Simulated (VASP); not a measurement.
# SrO: NMR shieldings, part 2 of 3

Aim: NMR shielding tensors and field gradients of SrO. The cell is of the rock-salt type, one of the forms listed for this formula. The start is a cell from a database of measured crystal structures.

VASP 6.6.1, plane waves and PAW; the level of theory is named at each step.

So far. Step 2 (Ground state): The cell has a gap of 3.26 eV on this mesh and a pressure of +3.9 GPa, which holds the misfit of the given cell and coordinates with this functional, and any error of cutoff, mesh and data sets. Spin-orbit coupling is left out, which can shift or reorder these edges.

The database entry behind the starting cell differs from later determinations by our own check (about 0.5 % short), so it need not match the best structure at ambient conditions.

### Step 3. Shielding tensors

This step: chemical shifts by linear response (GIPAW), PBE; plane waves and PAW (Sr_sv, O) (VASP 6.6.1).

LCHIMAG computes the induced currents by linear response. It needs tightly converged orbitals and a cutoff well above the default; LEFG adds the field gradients at no cost.

Input file INCAR:

```
SYSTEM = SrO
PREC = Accurate
ENCUT = 560
EDIFF = 1E-09
NELM = 100
ISMEAR = 0
SIGMA = 0.01
LREAL = .FALSE.
ALGO = Normal
GGA = PE
NBANDS = 14
LWAVE = .FALSE.
LCHARG = .FALSE.
KPAR = 4
LCHIMAG = .TRUE.
LEFG = .TRUE.
DQ = 0.001
ICHIBARE = 1
LNMR_SYM_RED = .TRUE.
```

Input file POSCAR:

```
SrO
1.0
    0.0000000000      2.5663000000      2.5663000000
    2.5663000000      0.0000000000      2.5663000000
    2.5663000000      2.5663000000      0.0000000000
Sr O
1 1
Direct
    0.5000000000      0.5000000000      0.5000000000
    0.0000000000      0.0000000000      0.0000000000
```

Input file KPOINTS:

```
Automatic mesh
0
Gamma
8 8 8
0 0 0
```

The projector-augmented-wave data sets are Sr_sv and O (PBE family, release 64).

On the command line:

```bash
$ mpirun -np 4 vasp_std
```

Log:

```text
[... set-up lines as in an earlier step ...]
 entering main loop
       N       E                     dE             d eps       ncg     rms          rms(c)
DAV:   1     0.682160605688E+02    0.68216E+02   -0.82862E+03   812   0.114E+03
DAV:   2    -0.104323134489E+02   -0.78648E+02   -0.72033E+02  1112   0.231E+02
DAV:   3    -0.141932783853E+02   -0.37610E+01   -0.37419E+01  1200   0.446E+01
DAV:   4    -0.142405667058E+02   -0.47288E-01   -0.47276E-01   980   0.418E+00
DAV:   5    -0.142412125124E+02   -0.64581E-03   -0.64579E-03  1070   0.336E-01    0.166E+01
DAV:   6    -0.121752669061E+02    0.20659E+01   -0.72348E+00   836   0.209E+01    0.198E+01
DAV:   7    -0.120459125759E+02    0.12935E+00   -0.35692E-01   968   0.528E+00    0.114E+01
DAV:   8    -0.120350641375E+02    0.10848E-01   -0.12106E-01   938   0.362E+00    0.649E-01
DAV:   9    -0.120369040499E+02   -0.18399E-02   -0.63888E-03  1200   0.541E-01    0.239E-01
DAV:  10    -0.120373540568E+02   -0.45001E-03   -0.45916E-04   854   0.218E-01    0.114E-01
DAV:  11    -0.120375117226E+02   -0.15767E-03   -0.16421E-04   854   0.996E-02    0.379E-02
DAV:  12    -0.120375276645E+02   -0.15942E-04   -0.30662E-05   872   0.433E-02    0.408E-02
DAV:  13    -0.120375284443E+02   -0.77975E-06   -0.25505E-06   896   0.140E-02    0.266E-03
DAV:  14    -0.120375282466E+02    0.19763E-06   -0.14667E-07  1064   0.299E-03    0.206E-03
DAV:  15    -0.120375282130E+02    0.33652E-07   -0.19394E-08   996   0.103E-03    0.292E-04
DAV:  16    -0.120375282059E+02    0.71327E-08   -0.11724E-09   898   0.408E-04    0.377E-04
DAV:  17    -0.120375282168E+02   -0.10923E-07   -0.30110E-10   466   0.207E-04    0.751E-05
DAV:  18    -0.120375282205E+02   -0.37380E-08   -0.11208E-10   424   0.950E-05    0.242E-05
DAV:  19    -0.120375282219E+02   -0.13424E-08   -0.52946E-11   406   0.414E-05    0.104E-05
DAV:  20    -0.120375282215E+02    0.30741E-09   -0.25630E-11   406   0.245E-05
ion   1
     0.0000000    -0.0000000     0.0000000    -0.0000000    -0.0000000    -0.0000000
     0.0000516    -0.0000000     0.0000000    -0.0000000    -0.0000000    -0.0000000
     0.0000711    -0.0000000     0.0000000    -0.0000000    -0.0000000    -0.0000000
     0.0000979    -0.0000000     0.0000000    -0.0000000    -0.0000000    -0.0000000
     0.0001348    -0.0000000     0.0000000    -0.0000000    -0.0000000    -0.0000000

     0.0000000     0.0000000     0.0000000    -0.0000000    -0.0000000    -0.0000000
     0.0000516     0.0000000     0.0000000    -0.0000000    -0.0000000    -0.0000000
     0.0000711     0.0000000     0.0000000    -0.0000000    -0.0000000    -0.0000000
     0.0000979     0.0000000     0.0000000    -0.0000000    -0.0000000    -0.0000000
     0.0001348     0.0000000     0.0000000    -0.0000000    -0.0000000    -0.0000000

ion   2
     0.0000000    -0.0000000    -0.0000000    -0.0000000    -0.0000000     0.0000000
     0.0000293    -0.0000000    -0.0000000    -0.0000000    -0.0000000     0.0000000
     0.0000403    -0.0000000    -0.0000000    -0.0000000    -0.0000000     0.0000000
     0.0000555    -0.0000000    -0.0000000    -0.0000000    -0.0000000     0.0000000
     0.0000765    -0.0000000    -0.0000000    -0.0000000    -0.0000000     0.0000000

     0.0000000    -0.0000000    -0.0000000    -0.0000000    -0.0000000     0.0000000
     0.0000293    -0.0000000    -0.0000000    -0.0000000    -0.0000000     0.0000000
     0.0000403    -0.0000000    -0.0000000    -0.0000000    -0.0000000     0.0000000
     0.0000555    -0.0000000    -0.0000000    -0.0000000    -0.0000000     0.0000000
     0.0000765    -0.0000000    -0.0000000    -0.0000000    -0.0000000     0.0000000

   1 F= -.12037528E+02 E0= -.12037528E+02  d E =-.181515E-11
DAV:   1    -0.158530486644E+03   -0.15853E+03    0.00000E+00     0   0.000E+00
DAV:   2    -0.158530486644E+03    0.00000E+00    0.00000E+00     0   0.000E+00
BDIR= 1  IDIR= 2  IQ= -1
DAV:   1    -0.317042029581E+03   -0.31704E+03   -0.78347E-03   830   0.857E-01
DAV:   2    -0.317042077821E+03   -0.48240E-04   -0.48240E-04   962   0.178E-01
DAV:   3    -0.317042077922E+03   -0.10112E-06   -0.10117E-06   994   0.750E-03
DAV:   4    -0.317042077923E+03   -0.91154E-09   -0.91305E-09  1012   0.682E-04
       N       E                     dE             d eps       ncg     rms
RMM:   1    -0.528592486695E+02   -0.52859E+02   -0.63594E+01  1480   0.425E+01
RMM:   2    -0.551317426112E+02   -0.22725E+01   -0.63676E+00  1733   0.825E+00
RMM:   3    -0.552378954050E+02   -0.10615E+00   -0.21486E-01  1698   0.140E+00
RMM:   4    -0.552435679846E+02   -0.56726E-02   -0.16402E-02  1784   0.281E-01
RMM:   5    -0.552438128665E+02   -0.24488E-03   -0.66222E-04  1750   0.499E-02
RMM:   6    -0.552438314626E+02   -0.18596E-04   -0.67186E-05  1724   0.109E-02
RMM:   7    -0.552438332370E+02   -0.17744E-05   -0.49755E-06  1555   0.235E-03
RMM:   8    -0.552438334114E+02   -0.17435E-06   -0.61430E-07  1347   0.564E-04
RMM:   9    -0.552438334314E+02   -0.20006E-07   -0.49112E-08  1232   0.171E-04
RMM:  10    -0.552438334328E+02   -0.14378E-08   -0.39447E-09  1052   0.648E-05
RMM:  11    -0.552438334329E+02   -0.11482E-09   -0.19334E-10   985   0.456E-05
BDIR= 1  IDIR= 2  IQ=  0
DAV:   1    -0.317060977048E+03   -0.31706E+03   -0.95399E-12   406   0.137E-05
DAV:   2    -0.317060977048E+03    0.23874E-10   -0.77933E-12   406   0.795E-06
       N       E                     dE             d eps       ncg     rms
RMM:   1    -0.528855667441E+02   -0.52886E+02   -0.63748E+01  1481   0.425E+01
RMM:   2    -0.551665303755E+02   -0.22810E+01   -0.63933E+00  1733   0.826E+00
RMM:   3    -0.552728348017E+02   -0.10630E+00   -0.21439E-01  1669   0.140E+00
RMM:   4    -0.552784780431E+02   -0.56432E-02   -0.16296E-02  1741   0.281E-01
RMM:   5    -0.552787213951E+02   -0.24335E-03   -0.65593E-04  1687   0.499E-02
RMM:   6    -0.552787396820E+02   -0.18287E-04   -0.65656E-05  1625   0.107E-02
RMM:   7    -0.552787414180E+02   -0.17361E-05   -0.48526E-06  1475   0.233E-03
RMM:   8    -0.552787415881E+02   -0.17005E-06   -0.59863E-07  1252   0.551E-04
RMM:   9    -0.552787416076E+02   -0.19497E-07   -0.47445E-08  1115   0.167E-04
RMM:  10    -0.552787416090E+02   -0.14014E-08   -0.38157E-09   960   0.635E-05
RMM:  11    -0.552787416091E+02   -0.11158E-09   -0.18947E-10   891   0.462E-05
BDIR= 1  IDIR= 2  IQ=  1
DAV:   1    -0.317079570985E+03   -0.31708E+03   -0.78354E-03   830   0.857E-01
DAV:   2    -0.317079619283E+03   -0.48298E-04   -0.48299E-04   962   0.179E-01
DAV:   3    -0.317079619384E+03   -0.10085E-06   -0.10074E-06  1000   0.753E-03
DAV:   4    -0.317079619385E+03   -0.80638E-09   -0.83396E-09  1016   0.665E-04
[...]
DAV:   3    -0.317076485151E+03   -0.13374E-06   -0.13374E-06  1044   0.752E-03
DAV:   4    -0.317076485153E+03   -0.16003E-08   -0.15922E-08   974   0.788E-04
DAV:   5    -0.317076485153E+03   -0.72532E-10   -0.76976E-10   682   0.962E-05
       N       E                     dE             d eps       ncg     rms
RMM:   1    -0.502463144606E+02   -0.50246E+02   -0.54902E+01  1564   0.419E+01
RMM:   2    -0.523096091323E+02   -0.20633E+01   -0.77965E+00  1753   0.791E+00
RMM:   3    -0.524085378246E+02   -0.98929E-01   -0.22766E-01  1725   0.141E+00
RMM:   4    -0.524148035796E+02   -0.62658E-02   -0.22010E-02  1828   0.284E-01
RMM:   5    -0.524151500315E+02   -0.34645E-03   -0.86693E-04  1769   0.573E-02
RMM:   6    -0.524151784409E+02   -0.28409E-04   -0.11784E-04  1787   0.126E-02
RMM:   7    -0.524151810304E+02   -0.25895E-05   -0.62833E-06  1573   0.263E-03
RMM:   8    -0.524151812756E+02   -0.24518E-06   -0.89016E-07  1346   0.614E-04
RMM:   9    -0.524151813029E+02   -0.27373E-07   -0.56503E-08  1231   0.171E-04
RMM:  10    -0.524151813051E+02   -0.21442E-08   -0.53895E-09  1077   0.624E-05
RMM:  11    -0.524151813052E+02   -0.15886E-09   -0.29396E-10  1013   0.455E-05
BDIR= 3  IDIR= 1  IQ=  0
DAV:   1    -0.317060977048E+03   -0.31706E+03   -0.97924E-12   406   0.137E-05
DAV:   2    -0.317060977048E+03    0.52637E-10   -0.77815E-12   406   0.795E-06
       N       E                     dE             d eps       ncg     rms
RMM:   1    -0.502498500326E+02   -0.50250E+02   -0.54931E+01  1564   0.419E+01
RMM:   2    -0.523195720455E+02   -0.20697E+01   -0.78274E+00  1752   0.792E+00
RMM:   3    -0.524190115305E+02   -0.99439E-01   -0.22837E-01  1691   0.141E+00
RMM:   4    -0.524253205779E+02   -0.63090E-02   -0.22211E-02  1789   0.284E-01
RMM:   5    -0.524256710724E+02   -0.35049E-03   -0.87540E-04  1713   0.574E-02
RMM:   6    -0.524256998690E+02   -0.28797E-04   -0.11955E-04  1709   0.126E-02
RMM:   7    -0.524257025004E+02   -0.26314E-05   -0.63809E-06  1496   0.264E-03
RMM:   8    -0.524257027491E+02   -0.24875E-06   -0.90333E-07  1273   0.617E-04
RMM:   9    -0.524257027770E+02   -0.27850E-07   -0.58066E-08  1155   0.173E-04
RMM:  10    -0.524257027792E+02   -0.21729E-08   -0.54753E-09  1025   0.626E-05
RMM:  11    -0.524257027793E+02   -0.16176E-09   -0.29811E-10   943   0.460E-05
BDIR= 3  IDIR= 1  IQ=  1
DAV:   1    -0.317045712600E+03   -0.31705E+03   -0.77167E-03   860   0.855E-01
DAV:   2    -0.317045764976E+03   -0.52376E-04   -0.52376E-04   926   0.175E-01
DAV:   3    -0.317045765112E+03   -0.13571E-06   -0.13573E-06  1038   0.746E-03
DAV:   4    -0.317045765113E+03   -0.11446E-08   -0.10831E-08   978   0.706E-04
DAV:   5    -0.317045765113E+03    0.51386E-10   -0.16021E-10   664   0.667E-05
       N       E                     dE             d eps       ncg     rms
RMM:   1    -0.502529416335E+02   -0.50253E+02   -0.54961E+01  1565   0.419E+01
RMM:   2    -0.523289626580E+02   -0.20760E+01   -0.78573E+00  1750   0.792E+00
RMM:   3    -0.524289111869E+02   -0.99949E-01   -0.22908E-01  1725   0.141E+00
RMM:   4    -0.524352635022E+02   -0.63523E-02   -0.22412E-02  1828   0.285E-01
RMM:   5    -0.524356180654E+02   -0.35456E-03   -0.88384E-04  1768   0.576E-02
RMM:   6    -0.524356472544E+02   -0.29189E-04   -0.12129E-04  1787   0.127E-02
RMM:   7    -0.524356499282E+02   -0.26739E-05   -0.64786E-06  1573   0.265E-03
RMM:   8    -0.524356501805E+02   -0.25229E-06   -0.91667E-07  1349   0.622E-04
RMM:   9    -0.524356502088E+02   -0.28324E-07   -0.59636E-08  1233   0.174E-04
RMM:  10    -0.524356502110E+02   -0.22054E-08   -0.55849E-09  1075   0.628E-05
RMM:  11    -0.524356502112E+02   -0.16455E-09   -0.30196E-10  1011   0.456E-05
BDIR= 3  IDIR= 2  IQ= -1
DAV:   1    -0.317042029581E+03   -0.31704E+03   -0.78347E-03   830   0.857E-01
DAV:   2    -0.317042077821E+03   -0.48240E-04   -0.48240E-04   962   0.178E-01
DAV:   3    -0.317042077922E+03   -0.10121E-06   -0.10117E-06   994   0.750E-03
DAV:   4    -0.317042077923E+03   -0.87681E-09   -0.91311E-09  1012   0.682E-04
       N       E                     dE             d eps       ncg     rms
RMM:   1    -0.562441876650E+02   -0.56244E+02   -0.76166E+01  1533   0.430E+01
RMM:   2    -0.594447803644E+02   -0.32006E+01   -0.10696E+01  1725   0.919E+00
RMM:   3    -0.595911683102E+02   -0.14639E+00   -0.27371E-01  1702   0.166E+00
RMM:   4    -0.596002087142E+02   -0.90404E-02   -0.31745E-02  1781   0.365E-01
RMM:   5    -0.596006904230E+02   -0.48171E-03   -0.90217E-04  1741   0.691E-02
RMM:   6    -0.596007194797E+02   -0.29057E-04   -0.11486E-04  1723   0.157E-02
RMM:   7    -0.596007218701E+02   -0.23904E-05   -0.46555E-06  1545   0.302E-03
RMM:   8    -0.596007220376E+02   -0.16752E-06   -0.64253E-07  1328   0.732E-04
RMM:   9    -0.596007220535E+02   -0.15861E-07   -0.25556E-08  1197   0.161E-04
RMM:  10    -0.596007220547E+02   -0.12454E-08   -0.33428E-09  1030   0.608E-05
RMM:  11    -0.596007220548E+02   -0.10300E-09   -0.18622E-10   950   0.448E-05
BDIR= 3  IDIR= 2  IQ=  0
DAV:   1    -0.317060977048E+03   -0.31706E+03   -0.94951E-12   406   0.137E-05
DAV:   2    -0.317060977048E+03    0.18758E-11   -0.75725E-12   406   0.795E-06
       N       E                     dE             d eps       ncg     rms
RMM:   1    -0.562245062234E+02   -0.56225E+02   -0.76031E+01  1529   0.430E+01
RMM:   2    -0.594078698395E+02   -0.31834E+01   -0.10624E+01  1730   0.918E+00
RMM:   3    -0.595527914477E+02   -0.14492E+00   -0.27233E-01  1674   0.166E+00
RMM:   4    -0.595617494243E+02   -0.89580E-02   -0.31418E-02  1753   0.364E-01
RMM:   5    -0.595622243885E+02   -0.47496E-03   -0.89068E-04  1691   0.688E-02
RMM:   6    -0.595622529316E+02   -0.28543E-04   -0.11279E-04  1673   0.156E-02
RMM:   7    -0.595622552724E+02   -0.23408E-05   -0.45971E-06  1481   0.300E-03
RMM:   8    -0.595622554373E+02   -0.16492E-06   -0.63170E-07  1261   0.725E-04
RMM:   9    -0.595622554529E+02   -0.15611E-07   -0.24823E-08  1133   0.159E-04
RMM:  10    -0.595622554541E+02   -0.12235E-08   -0.32667E-09   980   0.605E-05
RMM:  11    -0.595622554542E+02   -0.10038E-09   -0.18115E-10   884   0.447E-05
BDIR= 3  IDIR= 2  IQ=  1
DAV:   1    -0.317079570985E+03   -0.31708E+03   -0.78354E-03   830   0.857E-01
DAV:   2    -0.317079619284E+03   -0.48299E-04   -0.48299E-04   962   0.179E-01
DAV:   3    -0.317079619384E+03   -0.10071E-06   -0.10074E-06  1000   0.753E-03
DAV:   4    -0.317079619385E+03   -0.78336E-09   -0.83398E-09  1016   0.665E-04
       N       E                     dE             d eps       ncg     rms
RMM:   1    -0.562042987392E+02   -0.56204E+02   -0.75895E+01  1528   0.430E+01
RMM:   2    -0.593703717128E+02   -0.31661E+01   -0.10552E+01  1731   0.917E+00
RMM:   3    -0.595138416302E+02   -0.14347E+00   -0.27095E-01  1702   0.165E+00
RMM:   4    -0.595227161693E+02   -0.88745E-02   -0.31084E-02  1782   0.363E-01
RMM:   5    -0.595231822662E+02   -0.46610E-03   -0.86304E-04  1740   0.685E-02
RMM:   6    -0.595232118070E+02   -0.29541E-04   -0.11190E-04  1728   0.158E-02
RMM:   7    -0.595232141489E+02   -0.23419E-05   -0.45137E-06  1542   0.300E-03
RMM:   8    -0.595232143122E+02   -0.16322E-06   -0.62531E-07  1323   0.731E-04
RMM:   9    -0.595232143276E+02   -0.15409E-07   -0.24573E-08  1203   0.161E-04
RMM:  10    -0.595232143288E+02   -0.12075E-08   -0.32222E-09  1039   0.613E-05
RMM:  11    -0.595232143289E+02   -0.98744E-10   -0.17930E-10   949   0.447E-05
       N       E                     dE             d eps       ncg     rms
RLQ:   1    -0.577569289848E+00   -0.57757E+00   -0.11742E+00  1334   0.460E+00
RLQ:   2    -0.614296081310E+00   -0.36727E-01   -0.86065E-02  1461   0.699E-01
RLQ:   3    -0.615387738607E+00   -0.10917E-02   -0.21661E-03  1477   0.970E-02
RLQ:   4    -0.615436740235E+00   -0.49002E-04   -0.12551E-04  1455   0.212E-02
RLQ:   5    -0.615439776586E+00   -0.30364E-05   -0.68155E-06  1278   0.444E-03
RLQ:   6    -0.615439945409E+00   -0.16882E-06   -0.50617E-07  1101   0.988E-04
RLQ:   7    -0.615439955949E+00   -0.10540E-07   -0.22530E-08   921   0.219E-04
RLQ:   8    -0.615439956659E+00   -0.71064E-09   -0.17385E-09   828   0.719E-05
```

Elapsed: 2.3 min, on 4 MPI ranks of AMD EPYC 7R43, shared host; peak memory 0.79 GiB.

OUTCAR, selected parts (step 3):

```text
The static configuration has the point symmetry O_h .

 Found     29 irreducible k-points:

   k-points           NKPTS =     29   k-points in BZ     NKDIM =     29   number of bands    NBANDS=     14

   ENCUT  =  560.0 eV  41.16 Ry    6.42 a.u.   7.00  7.00  7.00*2*pi/ulx,y,z

   NELECT =      16.0000    total number of electrons

  Total        0.8231757      0.8231757      0.8231757     -0.0000000      0.0000000      0.0000000
  in kB       39.0167309     39.0167309     39.0167309     -0.0000000      0.0000000      0.0000000
  external PRESSURE =      39.0167309 kB  Pullay stress =       0.0000000 kB

  energy-cutoff  :      560.00
  volume of cell :       33.80
      direct lattice vectors                 reciprocal lattice vectors
     0.000000000  2.566300000  2.566300000    -0.194833028  0.194833028  0.194833028
     2.566300000  0.000000000  2.566300000     0.194833028 -0.194833028  0.194833028
     2.566300000  2.566300000  0.000000000     0.194833028  0.194833028 -0.194833028

 POSITION                                       TOTAL-FORCE (eV/Angst)
 -----------------------------------------------------------------------------------
      2.56630      2.56630      2.56630        -0.000000     -0.000000      0.000000
      0.00000      0.00000      0.00000         0.000000      0.000000     -0.000000
 -----------------------------------------------------------------------------------
    total drift:                                0.000000      0.000000      0.000000

 Electric field gradients after diagonalization (V/A^2)
 (convention: |V_zz| > |V_xx| > |V_yy|)
----------------------------------------------------------------------
 ion       V_xx      V_yy      V_zz     asymmetry (V_yy - V_xx)/ V_zz
----------------------------------------------------------------------
   1      -0.000    -0.000     0.000       0.000
   2       0.001     0.001    -0.002       0.000
----------------------------------------------------------------------

  ORBITAL MAGNETIC SUSCEPTIBILITY, excluding core contribution
 -------------------------------------------------------------
  Approximate magnetic susceptibility, pGv (10^-6 cm^3/mole)
     1        -17.713512          0.000000          0.000000
     2         -0.000000        -17.713512          0.000000
     3          0.000000          0.000000        -17.713512
 -------------------------------------------------------------
  Approximate magnetic susceptibility, vGv (10^-6 cm^3/mole)
     1        -14.522847         -0.000000         -0.000000
     2          0.000000        -14.522847          0.000000
     3          0.000000          0.000000        -14.522847

  CSA tensor (J. Mason, Solid State Nucl. Magn. Reson. 2, 285 (1993))
  for chemical shielding  (including the isotropic core contribution)

  BDIR labels direction of applied magnetic field (i.e. B0)
  For BDIR==1, B0 along x-axis, etc.
  Induced field listed along cartesian directions for each BDIR
 ------------------------------------------------------------------------------------------
                 EXCLUDING G=0 CONTRIBUTION              INCLUDING G=0 CONTRIBUTION
 ------------------------------------------------------------------------------------------
  ion  BDIR            X           Y           Z                X           Y           Z
          (   iso_shield        span        skew ) (   iso_shield        span        skew )
 ------------------------------------------------------------------------------------------
    1     1    2605.8545     -0.0000      0.0000        2614.9867     -0.0000      0.0000
          2       0.0000   2605.8545     -0.0000           0.0000   2614.9867     -0.0000
          3      -0.0000      0.0000   2605.8545          -0.0000     -0.0000   2614.9867
          (    2605.8545      0.0000      0.0000 ) (    2614.9867      0.0000      0.0000 )

    2     1    -222.6511     -0.0000     -0.0000        -213.5189     -0.0000     -0.0000
          2       0.0000   -222.6511     -0.0000           0.0000   -213.5189     -0.0000
          3      -0.0000      0.0000   -222.6511          -0.0000      0.0000   -213.5189
          (    -222.6511      0.0000      0.0000 ) (    -213.5189      0.0000      0.0000 )
 ------------------------------------------------------------------------------------------

[... 4 parts as in an earlier step ...]

[... 2 further parts left out ...]
```

Numbers from this step:

```
Fermi energy      : 1.730 eV
pressure          : 3.902 GPa
gap on the k-mesh : 3.262 eV
```

Valence and core; the G = 0 term is that of a spherical sample. NMR shielding, by row:

```
atom  isotropic shielding (ppm)  span (ppm)  skew  isotropic shielding without the G = 0 term (ppm)
 Sr1                       2615           0     -                                              2606
  O2                     -213.5           0     -                                            -222.7
```

Electric field gradients, by row:

```csv
atom,Vxx (V/Å²),Vyy (V/Å²),Vzz (V/Å²),asymmetry
Sr1,0,0,0,-
O2,0.001,0.001,-0.002,-
```

(Part 2 of 3 ends here.)

[Lines on the potential files, build, host, timing and source positions are cut from VASP's logs without a mark.]

[Logs are printed without paths, hosts, clocks, repeated set-up lines and the standing remarks that a program may print on its own settings, such as how far it seeks lower states.]

[Hosts, paths, dates, database ids (printed as entryN), source tags and the programs' standing remarks are cut or masked in the printed files.]
